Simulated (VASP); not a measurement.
# A few sheets of ScClO in VASP, part 2 of 2

How does a few sheets of ScClO behave as a surface?

VASP 6.6.1; r2SCAN; plane waves and PAW (Cl, Sc_sv, O).

So far. Step 2 (Relaxing the slab): The run ended after 9 ionic steps, 0.015 eV below its first step, once the forces on the free atoms met EDIFFG = -0.03.

### Step 3. Vacuum level and density of states

A static run writes the electrostatic potential without exchange and correlation (LVHAR), which is flat in the vacuum and gives the level to count from. The dipole correction cancels the field that unlike faces would set up across the vacuum.

Contents of INCAR:

```
SYSTEM = ScClO
PREC = Normal
ENCUT = 400
EDIFF = 1E-06
NELM = 120
ISMEAR = 0
SIGMA = 0.05
LREAL = .FALSE.
ALGO = Normal
METAGGA = R2SCAN
LASPH = .TRUE.
NBANDS = 76
LORBIT = 11
LWAVE = .FALSE.
LCHARG = .TRUE.
IDIPOL = 3
LDIPOL = .TRUE.
DIPOL = 0.5 0.5 0.5
LVHAR = .TRUE.
LVACPOTAV = .TRUE.
LELF = .TRUE.
NEDOS = 1500
```

Contents of POSCAR:

```
ScClO
1.0
    3.5713700000      0.0000000000      0.0000000000
    0.0000000000      3.5713700000      0.0000000000
    0.0000000000      0.0000000000     28.1015024813
Cl Sc O
4 4 4
Direct
    0.5000000000      0.0000000000      0.7320815207
    0.0000000000      0.5000000000      0.5513455793
    0.5000000000      0.0000000000      0.4486544207
    0.0000000000      0.5000000000      0.2679184793
    0.0000000000      0.5000000000      0.6790968683
    0.5000000000      0.0000000000      0.6039753533
    0.0000000000      0.5000000000      0.3960246467
    0.5000000000      0.0000000000      0.3209031317
    0.0000000000      0.0000000000      0.6415181848
    0.5000000000      0.5000000000      0.6415181848
    0.0000000000      0.0000000000      0.3584818152
    0.5000000000      0.5000000000      0.3584818152
```

Contents of KPOINTS:

```
Automatic mesh
0
Gamma
7 7 1
0 0 0
```

Contents of KPOINTS_OPT:

```
Line mode
14
Line-mode
Reciprocal
  0.50000000   0.50000000   0.00000000 M
  0.00000000   0.00000000   0.00000000 GAMMA

  0.00000000   0.00000000   0.00000000 GAMMA
  0.00000000   0.50000000   0.00000000 X

  0.00000000   0.50000000   0.00000000 X
  0.50000000   0.50000000   0.00000000 M
```

Potentials, in the order of the species: Cl, Sc_sv and O (PBE family, release 64).

Run with:

```bash
$ mpirun -np 4 vasp_std
```

The log of the run:

```text
[banner, memory and clock lines left out]
running    4 mpi-ranks, on    1 nodes
 distrk:  each k-point on    4 cores,    1 groups
 distr:  one band on    1 cores,    4 groups

 POSCAR found type information on POSCAR ClScO
 POSCAR found :  3 types and      12 ions
 [... a notice as in an earlier step ...]

 LDA part: xc-table for (None), standard interpolation
 POSCAR, INCAR and KPOINTS ok, starting setup
 FFT: planning ... GRIDC
 FFT: planning ... GRID_SOFT
 FFT: planning ... GRID
 WAVECAR not read
 entering main loop
       N       E                     dE             d eps       ncg     rms          rms(c)
DAV:   1     0.136756209083E+04    0.13676E+04   -0.36925E+04  1672   0.957E+02
DAV:   2     0.820764744806E+02   -0.12855E+04   -0.12251E+04  1552   0.369E+02
DAV:   3    -0.162318363875E+03   -0.24439E+03   -0.23348E+03  2504   0.163E+02
DAV:   4    -0.177971847427E+03   -0.15653E+02   -0.15564E+02  2520   0.534E+01
DAV:   5    -0.178183208464E+03   -0.21136E+00   -0.21101E+00  2520   0.926E+00    0.310E+01
DAV:   6    -0.130978021606E+03    0.47205E+02   -0.43401E+01  2352   0.514E+01    0.103E+01
DAV:   7    -0.131797636806E+03   -0.81962E+00   -0.88636E+00  2264   0.125E+01    0.721E+00
DAV:   8    -0.132019706798E+03   -0.22207E+00   -0.33005E+00  2312   0.108E+01    0.465E+00
DAV:   9    -0.131679663863E+03    0.34004E+00   -0.13869E+00  2328   0.838E+00    0.129E+00
DAV:  10    -0.131659485599E+03    0.20178E-01   -0.14566E-01  2344   0.262E+00    0.479E-01
DAV:  11    -0.131659583424E+03   -0.97825E-04   -0.11267E-02  2256   0.686E-01    0.221E-01
DAV:  12    -0.131660676976E+03   -0.10936E-02   -0.21838E-03  2300   0.266E-01    0.987E-02
DAV:  13    -0.131661686208E+03   -0.10092E-02   -0.54326E-04  1844   0.105E-01    0.343E-02
DAV:  14    -0.131662199203E+03   -0.51300E-03   -0.26186E-04  2176   0.875E-02    0.499E-02
DAV:  15    -0.131662598714E+03   -0.39951E-03   -0.19494E-04  2128   0.876E-02    0.140E-02
DAV:  16    -0.131662740927E+03   -0.14221E-03   -0.79310E-05  2040   0.365E-02    0.122E-02
DAV:  17    -0.131662858392E+03   -0.11746E-03   -0.21229E-05  1740   0.237E-02    0.810E-03
DAV:  18    -0.131662869834E+03   -0.11442E-04   -0.10143E-05  1460   0.138E-02    0.433E-03
DAV:  19    -0.131662893201E+03   -0.23367E-04   -0.43566E-06  1644   0.112E-02    0.213E-03
DAV:  20    -0.131662967057E+03   -0.73856E-04   -0.30297E-06  1444   0.933E-03    0.321E-03
DAV:  21    -0.131662945063E+03    0.21995E-04   -0.11333E-06  1264   0.741E-03    0.292E-03
DAV:  22    -0.131662909889E+03    0.35174E-04   -0.59860E-07  1152   0.536E-03    0.178E-03
DAV:  23    -0.131662913141E+03   -0.32522E-05   -0.17000E-06  1244   0.741E-03    0.212E-03
DAV:  24    -0.131662915110E+03   -0.19688E-05   -0.98607E-07  1308   0.537E-03    0.751E-04
DAV:  25    -0.131662919544E+03   -0.44344E-05   -0.21187E-07  1020   0.320E-03    0.764E-04
DAV:  26    -0.131662916518E+03    0.30258E-05   -0.21406E-07  1028   0.324E-03    0.386E-04
DAV:  27    -0.131662921944E+03   -0.54251E-05   -0.14007E-07  1012   0.267E-03    0.305E-04
DAV:  28    -0.131662934632E+03   -0.12688E-04   -0.30350E-07  1016   0.357E-03    0.422E-04
DAV:  29    -0.131662935867E+03   -0.12347E-05   -0.29714E-07  1012   0.381E-03    0.301E-04
DAV:  30    -0.131662935384E+03    0.48258E-06   -0.51444E-08   984   0.202E-03
|                                                                             |
|           W    W    AA    RRRRR   N    N  II  N    N   GGGG   !!!           |
|           W    W   A  A   R    R  NN   N  II  NN   N  G    G  !!!           |
|           W    W  A    A  R    R  N N  N  II  N N  N  G       !!!           |
|           W WW W  AAAAAA  RRRRR   N  N N  II  N  N N  G  GGG   !            |
|           WW  WW  A    A  R   R   N   NN  II  N   NN  G    G                |
|           W    W  A    A  R    R  N    N  II  N    N   GGGG   !!!           |
|                                                                             |
|     Did not find any points to average over, which means that no vacuum     |
|     field-free region was found. Please increase the size of  your cell     |
|     in the dimension of the dipole correction to obtain accurate            |
|     workfunction values.                                                    |
|                                                                             |

   1 F= -.13166294E+03 E0= -.13166294E+03  d E =-.401205E-11
 Start KPOINTS_OPT (optional k-point list driver)
k-point batch [1-10\42]
       N       E                     dE             ncg
DAV:   1    -0.273273630316E+04   -0.25507E+05     1688
DAV:   2    -0.144647236783E+05   -0.11732E+05     1520
DAV:   3    -0.163964942451E+05   -0.19318E+04     2384
DAV:   4    -0.165410921468E+05   -0.14460E+03     2392
DAV:   5    -0.165427221945E+05   -0.16300E+01     2320
DAV:   6    -0.165427548592E+05   -0.32665E-01     2296
DAV:   7    -0.165427554652E+05   -0.60602E-03     2248
DAV:   8    -0.165427554791E+05   -0.13928E-04     2112
DAV:   9    -0.165427554795E+05   -0.42764E-06     1312
[...]
k-point batch [41-42\42]
       N       E                     dE             ncg
DAV:   1     0.224787319976E+05   -0.71863E+04      336
DAV:   2     0.201667564724E+05   -0.23120E+04      304
DAV:   3     0.197828224988E+05   -0.38393E+03      480
DAV:   4     0.197561296223E+05   -0.26693E+02      448
DAV:   5     0.197557650492E+05   -0.36457E+00      448
DAV:   6     0.197557511391E+05   -0.13910E-01      472
DAV:   7     0.197557510184E+05   -0.12070E-03      440
DAV:   8     0.197557510163E+05   -0.21459E-05      416
DAV:   9     0.197557510162E+05   -0.95220E-07      248
```

It took 6.1 min on 4 MPI ranks of AMD EPYC 7R43, shared host; peak memory 0.73 GiB.

OUTCAR, selected parts (step 3):

```text
 Found     10 irreducible k-points:

   k-points           NKPTS =     10   k-points in BZ     NKDIM =     10   number of bands    NBANDS=     76

   NELECT =      96.0000    total number of electrons

 dipolmoment           0.000000      0.000000      0.000000 electrons x Angstroem

 E-fermi :  -2.5799

 k-point     1 :       0.0000    0.0000    0.0000
  band No.  band energies     occupation
    ...
     44      -2.8486      2.00000
     45      -2.8486      2.00000
     46      -2.8212      2.00000
     47      -2.8029      2.00000
     48      -2.8029      2.00000
     49       1.9373      0.00000
     50       1.9377      0.00000
     51       2.0687      0.00000
     52       2.1193      0.00000
     53       2.2612      0.00000
    ...

 k-point     2 :       0.1429    0.0000    0.0000
  band No.  band energies     occupation
    ...
     44      -3.0797      2.00000
     45      -3.0315      2.00000
     46      -2.9651      2.00000
     47      -2.9101      2.00000
     48      -2.8106      2.00000
     49       2.0709      0.00000
     50       2.0742      0.00000
     51       2.1190      0.00000
     52       2.1625      0.00000
     53       2.4525      0.00000
    ...

  Total       -3.8368741     -3.8368741     -2.5190741      0.0000000      0.0000000      0.0000000
  in kB      -17.1509781    -17.1509781    -11.2603606      0.0000000      0.0000000      0.0000000
  external PRESSURE =     -15.1874390 kB  Pullay stress =       0.0000000 kB

 POSITION                                       TOTAL-FORCE (eV/Angst)
 -----------------------------------------------------------------------------------
      1.78568      0.00000     20.57259         0.000000     -0.000000      0.002500
      0.00000      1.78568     15.49364         0.000000      0.000000     -0.019759
      1.78568      0.00000     12.60786         0.000000     -0.000000      0.019759
      0.00000      1.78568      7.52891        -0.000000     -0.000000     -0.002500
      0.00000      1.78568     19.08364         0.000000      0.000000     -0.011110
      1.78568      0.00000     16.97261         0.000000     -0.000000     -0.004763
      0.00000      1.78568     11.12889        -0.000000      0.000000      0.004763
      1.78568      0.00000      9.01786         0.000000     -0.000000      0.011110
      0.00000      0.00000     18.02762         0.000000     -0.000000      0.023641
      1.78568      1.78568     18.02762        -0.000000     -0.000000      0.023641
      0.00000      0.00000     10.07388         0.000000     -0.000000     -0.023641
      1.78568      1.78568     10.07388         0.000000      0.000000     -0.023641
 -----------------------------------------------------------------------------------
    total drift:                                0.000000      0.000000      0.000000

  FREE ENERGIE OF THE ION-ELECTRON SYSTEM (eV)
  ---------------------------------------------------
  free  energy   TOTEN  =      -131.6629353842 eV

  energy  without entropy=     -131.6629353842  energy(sigma->0) =     -131.66293538

 vacuum level on the upper side and lower side of the slab         5.352         5.352

[... 8 parts as in an earlier step ...]

[... 6 further parts left out ...]
```

Numbers from this step:

* electronic cycles: 30
* Fermi energy: -2.580 eV
* least gap on mesh and path: 4.570 eV
* least direct gap on mesh and path: 4.740 eV
* vacuum levels: 5.352, 5.352 eV
* ionisation potentials of the upper and lower face: 8.139, 8.139 eV
* electron affinities of the upper and lower face: 3.570, 3.570 eV

The electronic bands at the labelled points (eV, zero at the valence-band top; v1 is the highest filled band, c1 the lowest empty one):

| point | v4 | v3 | v2 | v1 | c1 | c2 | c3 | c4 |
| --- | --- | --- | --- | --- | --- | --- | --- | --- |
| M | -0.55 | -0.55 | -0.55 | -0.55 | 4.86 | 4.86 | 4.92 | 4.92 |
| 0.54 of the way | -0.32 | -0.28 | -0.19 | -0.18 | 4.63 | 4.64 | 5.15 | 5.21 |
| Γ | -0.06 | -0.03 | -0.02 | -0.02 | 4.72 | 4.73 | 4.86 | 4.91 |
| 0.54 of the way | -0.33 | -0.31 | -0.25 | -0.20 | 4.91 | 4.94 | 5.08 | 5.09 |
| X | -0.46 | -0.46 | -0.43 | -0.43 | 5.06 | 5.06 | 5.10 | 5.10 |
| 0.46 of the way | -0.68 | -0.68 | -0.62 | -0.62 | 4.73 | 4.73 | 4.80 | 4.80 |
| M | -0.55 | -0.55 | -0.55 | -0.55 | 4.86 | 4.86 | 4.92 | 4.92 |

Of the projections kept (Cl, Sc, O), the largest for each band there; the rest of the weight can lie on other orbitals:

| point | v4 | v3 | v2 | v1 | c1 | c2 | c3 | c4 |
| --- | --- | --- | --- | --- | --- | --- | --- | --- |
| M | O 0.77 | O 0.77 | O 0.77 | O 0.77 | Sc 0.97 | Sc 0.97 | Sc 0.97 | Sc 0.97 |
| Γ | O 0.57 | Cl 0.74 | O 0.53 | O 0.53 | Sc 1.00 | Sc 1.00 | Sc 0.98 | Sc 0.97 |
| X | Cl 0.90 | Cl 0.90 | Cl 0.90 | Cl 0.90 | Sc 0.95 | Sc 0.95 | Sc 0.96 | Sc 0.96 |
| M | O 0.77 | O 0.77 | O 0.77 | O 0.77 | Sc 0.97 | Sc 0.97 | Sc 0.97 | Sc 0.97 |

The density of states has structure finer than the step of the table below, so its rows give means over 1 eV, whole bins alone (the curve runs from -12.0 to 12.5 eV). Peaks (eV: height): total -1.1: 23.2, -0.6: 27.6, 5.6: 26.5, 6.2: 23.4; Cl p -2.9: 3.48, -1.9: 5.79, -1.1: 8.09, -0.6: 14.5; Sc s 8.9: 0.952, 9.0: 0.846, 10.0: 0.871, 10.4: 1.16; Sc p -2.9: 0.582, 6.7: 0.605, 8.9: 0.564, 10.4: 0.569; Sc d 4.8: 15.0, 5.6: 21.9, 6.2: 17.3, 6.7: 16.0.

Means over bins of 0.090 eV. Density of states against energy, zero at the valence-band top; means over each step; values in states/eV/cell:

| energy (eV) | total | Cl p | Sc s | Sc p | Sc d | O s | O p |
| --- | --- | --- | --- | --- | --- | --- | --- |
| -5 | 0 | 0 | 0 | 0 | 0 | 0 | 0 |
| -4 | 5.55 | 0.296 | 0.227 | 0.209 | 0.632 | 0.00702 | 2.53 |
| -3 | 10.5 | 1.61 | 0.207 | 0.300 | 1.14 | 0.0186 | 3.95 |
| -2 | 9.31 | 3.24 | 0.0945 | 0.146 | 0.655 | 0.0283 | 2.05 |
| -1 | 16.5 | 6.97 | 0.0839 | 0.160 | 0.942 | 0.0175 | 3.65 |
| 0 | 6.17 | 2.17 | 0.0163 | 0.0972 | 0.331 | 0.00149 | 2.12 |
| 1 | 0 | 0 | 0 | 0 | 0 | 0 | 0 |
| 2 | 0 | 0 | 0 | 0 | 0 | 0 | 0 |
| 3 | 0 | 0 | 0 | 0 | 0 | 0 | 0 |
| 4 | 0.0568 | 1.7e-4 | 1.2e-5 | 1.8e-4 | 0.0450 | 6.5e-5 | 5.6e-4 |
| 5 | 11.7 | 0.184 | 0.109 | 0.0487 | 9.21 | 0.0166 | 0.223 |
| 6 | 15.8 | 0.509 | 0.0798 | 0.179 | 12.3 | 0.144 | 0.434 |
| 7 | 11.2 | 0.188 | 0.0201 | 0.254 | 7.91 | 0.0689 | 1.27 |
| 8 | 3.04 | 0.0673 | 0.148 | 0.0868 | 1.15 | 0.0158 | 0.297 |
| 9 | 4.72 | 0.327 | 0.417 | 0.241 | 0.372 | 0.0266 | 0.0939 |
| 10 | 5.09 | 0.336 | 0.438 | 0.224 | 0.272 | 0.0187 | 0.125 |
| 11 | 4.24 | 0.134 | 0.179 | 0.115 | 0.194 | 0.0445 | 0.0800 |

The planar average of the electrostatic potential oscillates, so the rows of the table below give means over windows of 1 Å about each position, cut where the curve ends. Its maxima inside the range that stand out by 2 % of the span (Å: eV): 8.3: -1.24, 9.4: -2.28, 10.7: -2.26, 11.8: -1.37, 14.1: 7.46, 16.3: -1.37, 17.4: -2.26, 18.7: -2.28, 19.8: -1.24. Its minima: 7.6: -6.73, 8.9: -2.96, 10.0: -7.31, 11.1: -2.98, 12.5: -6.79, 15.6: -6.79, 17.0: -2.98, 18.1: -7.31, 19.2: -2.96, 20.5: -6.73.

Zero at the Fermi level. Planar average of the electrostatic potential against height; means over each step:

height (Å), planar average of the electrostatic potential (eV) and a bar from the least value:
```
        0       7.94 ##############################
        1       7.94 ##############################
        2       7.94 ##############################
        3       7.94 ##############################
        4       7.94 ##############################
        5       7.93 ##############################
        6       7.61 #############################
        7       0.64 ##############
        8      -3.83 #####
        9      -2.57 #######
       10      -5.93 
       11      -2.80 #######
       12      -3.27 ######
       13      -1.14 ##########
       14       7.10 ############################
       15       0.18 #############
       16      -3.73 #####
       17      -2.64 #######
       18      -5.98 
       19      -2.70 #######
       20      -3.35 ######
       21      -0.69 ###########
       22       7.47 #############################
       23       7.93 ##############################
       24       7.94 ##############################
       25       7.94 ##############################
       26       7.94 ##############################
       27       7.94 ##############################
       28       7.94 ##############################
```

Density of states in the PAW spheres, an atom over height of the layer and energy from the Fermi level.

Ten even steps from '0' (0.00 states/eV) to '9' (2.41 states/eV), each cell a mean:
```
0000000000
0000000000
3030330303
9151991519
6131661316
4020330204
4121441214
2010220102
1131111311
2142222412
1131111311
0131001310
0121001210
0000000000
0000000000
0000000000
0000000000
0000000000
0000000000
0000000000
0000000000
0000000000
```
Columns: height of the layer (Å) from 7.5 to 20.6 (not evenly spaced); rows upwards: energy from the Fermi level (eV) from -7.9 to 0.5.

ELF in the ca plane at fractional y = 0.000, with atoms of Cl and Sc and O within 0.2 Å of it. It is the smooth field of the valence electrons, not physical close to the nuclei.

Ten even steps from '0' (0.00) to '9' (0.89), each cell a mean:
```
00000000000000000000169778610222100000000027
00000000000000000000125887303788751000000012
00000000000000000014763232027999985000001576
00000000000200000037998300059977997200004899
00000000000000000038998400069845998300005899
00000000000000000026886100048989996100003788
00000000000000000001333565116999973000000233
00000000000000000000038988511466520000000014
00000000000010000000279668720000000000000038
```
Columns run along c (16.0 Å, from fractional 0.06 to 0.62 of the cell), rows up along a (3.6 Å). Atoms in or near the plane, at fractional coordinates: Cl at (0.45, 0.50), Sc at (0.60, 0.50), Sc at (0.32, 0.50), O at (0.36, 0.00).

Electrostatic potential energy in the ca plane at fractional y = 0.000, with atoms of Cl and Sc and O within 0.2 Å of it. With pseudopotentials it is smooth inside the atoms' cores, unlike the true potential.

Ten even steps from '0' (-67 eV) to '9' (5 eV), each cell a mean:
```
73259999999999999999997325999999999999999999
88899999999999999998888889999999999999999999
68999998547999999987667899999854799999999999
57899984001799999876545789998400189999999999
56899983000799999875445689998200079999999999
67899996113899999986556789999611389999999999
78999999888999999988777899999988899999999999
85579999999999999999888557999999999999999999
72249999999999999999996224999999999999999999
```
Columns run along c (16.0 Å, from fractional 0.34 to 0.91 of the cell; values clipped at the 3rd and 97th percentile), rows up along a (3.6 Å). Atoms in or near the plane, at fractional coordinates: Cl at (0.73, 0.50), Cl at (0.45, 0.50), Sc at (0.60, 0.50), O at (0.64, 0.00), O at (0.36, 0.00).

Valence density in the ca plane at fractional y = 0.000, with atoms of Cl and Sc and O within 0.2 Å of it. It is the smooth field of the valence electrons, not physical close to the nuclei.

Ten steps, logarithmic in the rise over the least value, from '0' (0.00 × 1e0 e/Å³) to '9' (8.93 × 1e0 e/Å³), each cell a mean:
```
00000000000000000000111125797521111100000011
00000000000000000000011234565321233321000001
00000000000000000000013566432112456542100001
00000000000000000000015898621113565653100001
00000000000000000000016999621113564653100002
00000000000000000000014787521113566653100001
00000000000000000000012344443212345431000001
00000000000000000000011124676421122210000001
00000000000000000000111125898531111000000011
```
Columns run along c (16.0 Å, from fractional 0.01 to 0.58 of the cell), rows up along a (3.6 Å). Atoms in or near the plane, at fractional coordinates: Cl at (0.45, 0.50), Sc at (0.32, 0.50), O at (0.36, 0.00).

The map of layer states is cut here 0.5 eV above the Fermi level, so it leaves out the states above that.

The vacuum level lies 8.14 eV above the highest filled level at the upper face; both faces agree, as the slab has next to no dipole.

The program found no field-free point at its default tolerance, but its printed level agrees with the flat part of the planar average.

### Step 4. Derived quantities

This step: slab, r2SCAN; plane waves and PAW (VASP 6.6.1).

This step runs nothing: it gathers the runs above.

Numbers from this step:

```yaml
ionisation_potential_at_the_upper_face: 8.139 eV
```

### Step 5. Results

| Item | Value |
| --- | --- |
| ionisation potential of the clean slab | 8.14 eV |

What this shows: The ionisation potential is 8.14 eV at both faces. The atom that ends on top (Cl) moved inwards by 0.03 Å, counted from the mean of all atoms. Semilocal band edges put the ionisation potential too low and the gap too small. The cell in the plane was kept as given and was not relaxed here. The slab has a gap, so the level below the vacuum is counted from the highest filled level.

[Lines on the potential files, build, host, timing and source positions are cut from VASP's logs without a mark.]

[Logs are printed without paths, hosts, clocks, repeated set-up lines and the standing remarks that a program may print on its own settings, such as how far it seeks lower states.]

[Hosts, paths, dates, database ids (printed as entryN), source tags and the programs' standing remarks are cut or masked in the printed files.]

[Runs that stopped without an error message from VASP are left out.]

[In band tables of VASP the shares of atoms and orbitals are scaled to a sum of 1 inside the atoms' spheres.]
